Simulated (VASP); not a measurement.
# Band edges against the vacuum: H-terminated Si(111), part 3 of 3

Where do the bulk band edges lie against the vacuum outside H-terminated Si(111)?

VASP 6.6.1, plane waves and PAW; the level of theory is named at each step.

So far, gap on the k-mesh (eV): step 3 (band edges of the bulk) 0.614.

## 5. Potential and states of the slab

Level of this step: PBE; plane waves and PAW (Si, H) (VASP).

A static run writes the electrostatic potential without exchange and correlation (LVHAR), which is flat in the vacuum and gives the level to count from. The dipole correction cancels the field that unlike faces would set up across the vacuum.

INCAR reads:

```
SYSTEM = Si6H
PREC = Normal
ENCUT = 320
EDIFF = 1E-06
NELM = 120
ISMEAR = 0
SIGMA = 0.03
LREAL = Auto
ALGO = Fast
GGA = PE
NBANDS = 39
LORBIT = 11
LWAVE = .FALSE.
LCHARG = .TRUE.
KPAR = 4
IDIPOL = 3
LDIPOL = .TRUE.
DIPOL = 0.5 0.5 0.5
LVHAR = .TRUE.
LVACPOTAV = .TRUE.
NEDOS = 1500
```

POSCAR reads:

```
Si6H
1.0
    3.8669468306      0.0000000000      0.0000000000
    1.9334734153      3.3488741904      0.0000000000
    0.0000000000      0.0000000000     35.5160815455
Si H
12 2
Direct
    0.0000000000      0.0000000000      0.2672580822
    0.3333333300      0.3333333300      0.2887529934
    0.3333333300      0.3333333300      0.3554642025
    0.6666666700      0.6666666700      0.3777416293
    0.6666666700      0.6666666700      0.4444287051
    0.0000000000      0.0000000000      0.4666844773
    0.0000000000      0.0000000000      0.5333155227
    0.3333333300      0.3333333300      0.5555712949
    0.3333333300      0.3333333300      0.6222583707
    0.6666666700      0.6666666700      0.6445357975
    0.6666666700      0.6666666700      0.7112470066
    0.0000000000      0.0000000000      0.7327419178
    0.0000000000      0.0000000000      0.2248404147
    0.0000000000      0.0000000000      0.7751595853
```

KPOINTS reads:

```
Automatic mesh
0
Gamma
9 9 1
0 0 0
```

KPOINTS_OPT reads:

```
Line mode
14
Line-mode
Reciprocal
  0.00000000   0.00000000   0.00000000 GAMMA
  0.00000000  -0.50000000   0.00000000 M

  0.00000000  -0.50000000   0.00000000 M
  0.33333333  -0.33333333   0.00000000 K

  0.33333333  -0.33333333   0.00000000 K
  0.00000000   0.00000000   0.00000000 GAMMA
```

Potentials, in the order of the species: Si and H (PBE family, release 64).

On the command line:

```console
> mpirun -np 4 vasp_std
```

Output:

```text
[... set-up lines as in an earlier step ...]
 entering main loop
       N       E                     dE             d eps       ncg     rms          rms(c)
DAV:   1     0.141558784208E+03    0.14156E+03   -0.13270E+04   936   0.669E+02
DAV:   2    -0.595929221832E+02   -0.20115E+03   -0.19253E+03  1300   0.149E+02
DAV:   3    -0.727983117732E+02   -0.13205E+02   -0.13020E+02  1099   0.372E+01
DAV:   4    -0.732617127348E+02   -0.46340E+00   -0.46202E+00  1386   0.831E+00
DAV:   5    -0.732755633358E+02   -0.13851E-01   -0.13843E-01  1288   0.138E+00    0.128E+01
RMM:   6    -0.721861350714E+02    0.10894E+01   -0.51967E-01   965   0.220E+00    0.767E+00
RMM:   7    -0.716675297372E+02    0.51861E+00   -0.14221E+00  1083   0.377E+00    0.658E-01
RMM:   8    -0.716641708750E+02    0.33589E-02   -0.11826E-01  1123   0.126E+00    0.253E-01
RMM:   9    -0.716650509075E+02   -0.88003E-03   -0.27889E-02  1266   0.596E-01    0.241E-01
RMM:  10    -0.716653521788E+02   -0.30127E-03   -0.65993E-03  1367   0.284E-01    0.240E-01
RMM:  11    -0.716652499336E+02    0.10225E-03   -0.76949E-04  1392   0.101E-01    0.330E-01
RMM:  12    -0.716646410805E+02    0.60885E-03   -0.31814E-03  1276   0.166E-01    0.845E-02
RMM:  13    -0.716647325653E+02   -0.91485E-04   -0.18188E-04  1212   0.494E-02    0.576E-02
RMM:  14    -0.716650034737E+02   -0.27091E-03   -0.16360E-04  1193   0.347E-02    0.348E-02
RMM:  15    -0.716654961174E+02   -0.49264E-03   -0.27732E-04  1253   0.399E-02    0.356E-02
RMM:  16    -0.716658465968E+02   -0.35048E-03   -0.93640E-05  1190   0.266E-02    0.280E-02
RMM:  17    -0.716659067900E+02   -0.60193E-04   -0.22955E-05  1088   0.144E-02    0.123E-02
RMM:  18    -0.716659758981E+02   -0.69108E-04   -0.16724E-05  1151   0.110E-02    0.956E-03
RMM:  19    -0.716660015002E+02   -0.25602E-04   -0.25035E-06   910   0.577E-03    0.404E-03
RMM:  20    -0.716660142920E+02   -0.12792E-04   -0.16127E-06   908   0.375E-03    0.197E-03
RMM:  21    -0.716660237527E+02   -0.94606E-05   -0.47010E-07   772   0.221E-03    0.812E-04
RMM:  22    -0.716660272364E+02   -0.34837E-05   -0.22206E-07   674   0.153E-03    0.740E-04
RMM:  23    -0.716660338530E+02   -0.66166E-05   -0.26948E-07   650   0.141E-03    0.908E-04
RMM:  24    -0.716660360168E+02   -0.21638E-05   -0.13224E-07   570   0.113E-03    0.650E-04
RMM:  25    -0.716660368131E+02   -0.79634E-06   -0.36047E-08   411   0.933E-04
 -----------------------------------------------------------------------------
|                                                                             |
|           W    W    AA    RRRRR   N    N  II  N    N   GGGG   !!!           |
|           W    W   A  A   R    R  NN   N  II  NN   N  G    G  !!!           |
|           W    W  A    A  R    R  N N  N  II  N N  N  G       !!!           |
|           W WW W  AAAAAA  RRRRR   N  N N  II  N  N N  G  GGG   !            |
|           WW  WW  A    A  R   R   N   NN  II  N   NN  G    G                |
|           W    W  A    A  R    R  N    N  II  N    N   GGGG   !!!           |
|                                                                             |
|     Did not find any points to average over, which means that no vacuum     |
|     field-free region was found. Please increase the size of  your cell     |
|     in the dimension of the dipole correction to obtain accurate            |
|     workfunction values.                                                    |
|                                                                             |
 -----------------------------------------------------------------------------

   1 F= -.71666037E+02 E0= -.71666037E+02  d E =-.128002E-11
 Start KPOINTS_OPT (optional k-point list driver)
k-point batch [1-12\42]
       N       E                     dE             ncg
DAV:   1     0.319982444275E+03   -0.46375E+04      944
DAV:   2    -0.201873672377E+04   -0.23387E+04     1223
DAV:   3    -0.221287840942E+04   -0.19414E+03     1168
DAV:   4    -0.222094342628E+04   -0.80650E+01     1425
DAV:   5    -0.222111355283E+04   -0.17013E+00     1301
DAV:   6    -0.222112207052E+04   -0.85177E-02     1449
DAV:   7    -0.222112239026E+04   -0.31974E-03     1300
DAV:   8    -0.222112241156E+04   -0.21303E-04     1321
DAV:   9    -0.222112241283E+04   -0.12688E-05      963
DAV:  10    -0.222112241297E+04   -0.13823E-06      833
[...]
k-point batch [37-42\42]
       N       E                     dE             ncg
DAV:   1     0.592461769685E+04   -0.45002E+03      468
DAV:   2     0.471692262707E+04   -0.12077E+04      636
DAV:   3     0.461081512727E+04   -0.10611E+03      616
DAV:   4     0.460685712254E+04   -0.39580E+01      728
DAV:   5     0.460674523217E+04   -0.11189E+00      674
DAV:   6     0.460674055253E+04   -0.46796E-02      760
DAV:   7     0.460674039451E+04   -0.15802E-03      674
DAV:   8     0.460674038555E+04   -0.89603E-05      672
DAV:   9     0.460674038498E+04   -0.57068E-06      498
```

The job ended after 34 s (4 MPI ranks of Intel Xeon 6975P-C (Granite Rapids), shared host; peak memory 1.2 GiB).

Parts of OUTCAR (step 5):

```text
   NELECT =      50.0000    total number of electrons

 E-fermi :   0.9577

 k-point     1 :       0.0000    0.0000    0.0000
  band No.  band energies     occupation
    ...
     21       0.3471      2.00000
     22       0.6172      2.00000
     23       0.6172      2.00000
     24       0.8248      2.00000
     25       0.8248      2.00000
     26       2.4098      0.00000
     27       2.5294      0.00000
     28       2.7252      0.00000
     29       2.9824      0.00000
     30       3.2639      0.00000
    ...

  Total       -0.3806603     -0.3806603     -0.8052257      0.0000000      0.0000000      0.0000000
  in kB       -1.3260384     -1.3260384     -2.8050212      0.0000000      0.0000000      0.0000000
  external PRESSURE =      -1.8190327 kB  Pullay stress =       0.0000000 kB

 POSITION                                       TOTAL-FORCE (eV/Angst)
 -----------------------------------------------------------------------------------
      0.00000      0.00000      9.49196        -0.000000     -0.000000      0.029061
      1.93347      1.11629     10.25537        -0.000000      0.000000     -0.002994
      1.93347      1.11629     12.62470        -0.000000     -0.000000     -0.017859
      3.86695      2.23258     13.41590        -0.000000      0.000000     -0.014607
      3.86695      2.23258     15.78437         0.000000      0.000000     -0.004466
      0.00000      0.00000     16.57480        -0.000000      0.000000     -0.000024
      0.00000      0.00000     18.94128        -0.000000      0.000000      0.000024
      1.93347      1.11629     19.73172         0.000000     -0.000000      0.004466
      1.93347      1.11629     22.10018         0.000000     -0.000000      0.014607
      3.86695      2.23258     22.89139         0.000000      0.000000      0.017859
      3.86695      2.23258     25.26071        -0.000000     -0.000000      0.002994
      0.00000      0.00000     26.02412         0.000000      0.000000     -0.029061
      0.00000      0.00000      7.98545         0.000000      0.000000      0.014237
      0.00000      0.00000     27.53063        -0.000000     -0.000000     -0.014237
 -----------------------------------------------------------------------------------
    total drift:                                0.000000     -0.000000      0.000000

  FREE ENERGIE OF THE ION-ELECTRON SYSTEM (eV)
  ---------------------------------------------------
  free  energy   TOTEN  =       -71.6660368131 eV

  energy  without entropy=      -71.6660368131  energy(sigma->0) =      -71.66603681

 vacuum level on the upper side and lower side of the slab         5.548         5.548

[... 9 parts as in an earlier step ...]

[... 9 further parts left out ...]
```

This step gave:

- electronic cycles: 25
- Fermi energy: 0.9577 eV
- least gap on mesh and path: 0.8604 eV
- least direct gap on mesh and path: 1.585 eV
- vacuum levels: 5.548, 5.548 eV
- ionisation potentials of the upper and lower face: 4.723, 4.723 eV
- electron affinities of the upper and lower face: 3.863, 3.863 eV

Electronic bands along the path, in eV, zero at the valence-band top; v1 is the highest filled band, c1 the lowest empty one:

```
          point     v4     v3     v2     v1    c1    c2    c3    c4
              Γ  -0.21  -0.21   0.00   0.00  1.58  1.70  1.90  2.16
0.46 of the way  -1.21  -0.87  -0.86  -0.61  1.46  1.70  1.93  2.27
              M  -1.85  -1.48  -1.44  -1.21  0.89  1.07  1.20  1.45
0.54 of the way  -2.58  -2.29  -1.83  -1.61  1.42  2.30  2.49  2.56
              K  -2.46  -2.24  -2.14  -2.14  1.97  2.01  2.01  2.80
0.46 of the way  -2.01  -1.98  -1.48  -0.84  2.20  2.21  2.86  2.87
              Γ  -0.21  -0.21   0.00   0.00  1.58  1.70  1.90  2.16
```

Of the projections kept (Si, H), the largest for each band there; the rest of the weight can lie on other orbitals:

| point | v4 | v3 | v2 | v1 | c1 | c2 | c3 | c4 |
| --- | --- | --- | --- | --- | --- | --- | --- | --- |
| Γ | Si 1.00 | Si 1.00 | Si 1.00 | Si 1.00 | Si 1.00 | Si 0.99 | Si 0.98 | Si 0.97 |
| M | Si 1.00 | Si 1.00 | Si 0.96 | Si 1.00 | Si 1.00 | Si 1.00 | Si 0.96 | Si 1.00 |
| K | Si 1.00 | Si 0.97 | Si 1.00 | Si 1.00 | Si 0.91 | Si 1.00 | Si 1.00 | Si 0.79 |
| Γ | Si 1.00 | Si 1.00 | Si 1.00 | Si 1.00 | Si 1.00 | Si 0.99 | Si 0.98 | Si 0.97 |

The planar average of the electrostatic potential oscillates, so the rows of the table below give means over windows of 3.16 Å about each position, cut where the curve ends. Its maxima inside the range that stand out by 2 % of the span (Å: eV): 11.4: 2.01, 14.7: 2.00, 17.8: 2.03, 20.9: 2.00, 24.1: 2.01. Its minima: 9.9: -13.5, 13.0: -13.1, 16.2: -13.2, 19.3: -13.2, 22.5: -13.1, 25.6: -13.5.

Zero at the Fermi level. The planar average of the electrostatic potential by height; means over each step:

```csv
height (Å),planar average of the electrostatic potential (eV)
1.58,4.59
4.74,4.59
7.90,1.22
11.06,-5.76
14.22,-5.67
17.38,-5.68
20.54,-5.67
23.70,-5.70
26.86,-2.94
30.02,4.57
33.18,4.59
```

Density of states in the PAW spheres, an atom over height of the layer and energy from the Fermi level.

Values in states/eV, 22 rows by 14 columns, each cell a mean:
```
0.000 0.000 0.000 0.000 0.000 0.000 0.000 0.000 0.000 0.000 0.000 0.000 0.000 0.000
0.000 0.003 0.002 0.005 0.004 0.006 0.006 0.006 0.006 0.004 0.005 0.002 0.003 0.000
0.002 0.039 0.031 0.042 0.048 0.033 0.038 0.038 0.033 0.048 0.042 0.031 0.039 0.002
0.013 0.073 0.093 0.081 0.113 0.117 0.127 0.127 0.117 0.113 0.081 0.093 0.073 0.013
0.011 0.158 0.170 0.188 0.205 0.204 0.209 0.209 0.204 0.205 0.188 0.170 0.158 0.011
0.039 0.191 0.254 0.225 0.232 0.268 0.243 0.243 0.268 0.232 0.225 0.254 0.191 0.039
0.037 0.216 0.278 0.271 0.254 0.248 0.210 0.210 0.248 0.254 0.271 0.278 0.216 0.037
0.067 0.254 0.338 0.378 0.296 0.255 0.319 0.319 0.255 0.296 0.378 0.338 0.254 0.067
0.057 0.248 0.273 0.250 0.252 0.269 0.262 0.262 0.269 0.252 0.250 0.273 0.248 0.057
0.116 0.255 0.250 0.288 0.300 0.266 0.241 0.241 0.266 0.300 0.288 0.250 0.255 0.116
0.124 0.224 0.170 0.129 0.146 0.175 0.192 0.192 0.175 0.146 0.129 0.170 0.224 0.124
0.178 0.283 0.220 0.140 0.150 0.175 0.184 0.184 0.175 0.150 0.140 0.220 0.283 0.178
0.227 0.255 0.167 0.140 0.147 0.140 0.127 0.127 0.140 0.147 0.140 0.167 0.255 0.227
0.034 0.028 0.020 0.083 0.077 0.048 0.051 0.051 0.048 0.077 0.083 0.020 0.028 0.034
0.035 0.040 0.040 0.078 0.073 0.072 0.072 0.072 0.072 0.073 0.078 0.040 0.040 0.035
0.067 0.073 0.074 0.077 0.071 0.106 0.105 0.105 0.106 0.071 0.077 0.074 0.073 0.067
0.042 0.079 0.101 0.102 0.093 0.101 0.100 0.100 0.101 0.093 0.102 0.101 0.079 0.042
0.105 0.192 0.237 0.182 0.183 0.151 0.151 0.151 0.151 0.183 0.182 0.237 0.192 0.105
0.066 0.183 0.285 0.264 0.234 0.261 0.256 0.256 0.261 0.234 0.264 0.285 0.183 0.066
0.037 0.128 0.168 0.101 0.208 0.151 0.177 0.177 0.151 0.208 0.101 0.168 0.128 0.037
0.016 0.055 0.033 0.054 0.041 0.052 0.047 0.047 0.052 0.041 0.054 0.033 0.055 0.016
0.035 0.154 0.046 0.090 0.035 0.056 0.039 0.039 0.056 0.035 0.090 0.046 0.154 0.035
```
Columns: height of the layer (Å) from 8 to 27.5 (not evenly spaced); rows upwards: energy from the Fermi level (eV) from -7.9 to 0.5.

Valence density in the ca plane at fractional y = 0.000, with atoms of Si and H within 0.2 Å of it. It is the smooth field of the valence electrons, not physical close to the nuclei.

Ten steps, logarithmic in the rise over the least value, from '0' (-0.1 e/Å³) to '9' (1.3 e/Å³), each cell a mean:
```
33333333333333333457998756765444444444445676
33333333333333333345677777765444455544445677
33333333333333333334455677765545566655455677
33333333333333333333444566665555677765555666
33333333333333333333344566665556778776555666
33333333333333333333344566665556678776555666
33333333333333333334445667765555667665555677
33333333333333333344566677765444555554445677
33333333333333333446787767765444444444445677
33333333333333333458998704765444444444445675
```
Columns run along c (16.0 Å, from fractional 0.02 to 0.47 of the cell), rows up along a (3.9 Å). Atoms in or near the plane, at fractional coordinates: Si at (0.27, 0.00), Si at (0.47, 0.00), H at (0.22, 0.00).

Electrostatic potential energy in the ca plane at fractional y = 0.000, with atoms of Si and H within 0.2 Å of it. With pseudopotentials it is smooth inside the atoms' cores, unlike the true potential.

Values in eV, 6 rows by 16 columns, each cell a mean:
```
-41  -1   4   4   4   4 -12 -44  -8   1   5   6   6   6   6   6
 -5   2   4   2   2   4   0  -5   3   5   6   6   6   6   6   6
  0   0   2  -2  -1   2  -1   2   5   5   6   6   6   6   6   6
  0   0   3  -1   0   3   0   1   4   5   6   6   6   6   6   6
-13   1   4   3   3   4  -2 -14   1   5   6   6   6   6   6   6
-47  -2   4   4   4   4 -17 -49 -13  -1   5   6   6   6   6   6
```
Columns run along c (16.0 Å, from fractional 0.53 to 0.98 of the cell; values clipped at the 3rd and 97th percentile), rows up along a (3.9 Å). Atoms in or near the plane, at fractional coordinates: Si at (0.53, 0.00), Si at (0.73, 0.00), H at (0.78, 0.00).

The map of layer states is cut here 0.5 eV above the Fermi level, so it leaves out the states above that.

The vacuum level lies 4.72 eV above the highest filled level at the upper face; both faces agree, as the slab has next to no dipole.

The program found no field-free point at its default tolerance, but its printed level agrees with the flat part of the planar average.

## 6. Lining up bulk and slab

This step: band edges against the vacuum, PBE; plane waves and PAW (VASP 6.6.1).

Derived from the runs above.

Numbers from this step:

```
ionisation energy : 4.649 eV
offset spread     : 1.00e-3 eV
bulk gap          : 0.6138 eV
slab gap          : 0.8604 eV
electron affinity : 4.036 eV
```

The averaged core potentials of the four middle atoms lie -4.718 eV from those of the bulk run. The bulk valence top (5.617 eV), moved by that offset, is taken from the upper vacuum level (5.548 eV).

## 7. Summary of results

```
ionisation energy : 4.65 eV
electron affinity : 4.04 eV
```

**Reading.** The bulk valence-band top lies 4.65 eV below the vacuum of H-terminated Si(111), and the conduction-band bottom 4.04 eV. The slab's least gap is 0.86 eV, against 0.61 eV in the bulk. Confinement widens it, surface states can narrow it, and the two gaps need not lie at the same wave vector; the faces' own affinities count to the slab's lowest empty state. The offsets of the four middle atoms spread by 0.00 eV; a shift common to all four would not show in it. The bulk edges are read on a mesh, so a band minimum between its points makes the gap too large and the affinity too small. One thickness was run. Semilocal band edges put the valence top too high and the gap too small.

Calculation against experiment:

```
                         quantity  measured              PBE
band gap (gap on the k-mesh) (eV)      1.12  0.61 (-0.51 eV)
```

Measured values from pmc:6179974 (2018).

Verdict: The band gap is off by -0.51 eV. Local and semilocal functionals usually give gaps below the measured ones. The computed gap is read on a k-mesh, which can miss the band edges. An optical gap can lie under the band gap by the exciton's binding. Zero-point and thermal motion shift the measured gap.

[Lines on the potential files, build, host, timing and source positions are cut from VASP's logs without a mark.]

[Logs are printed without paths, hosts, clocks, repeated set-up lines and the standing remarks that a program may print on its own settings, such as how far it seeks lower states.]

[Hosts, paths, dates, database ids (printed as entryN), source tags and the programs' standing remarks are cut or masked in the printed files.]

[Runs that stopped without an error message from VASP are left out.]

[In band tables of VASP the shares of atoms and orbitals are scaled to a sum of 1 inside the atoms' spheres.]
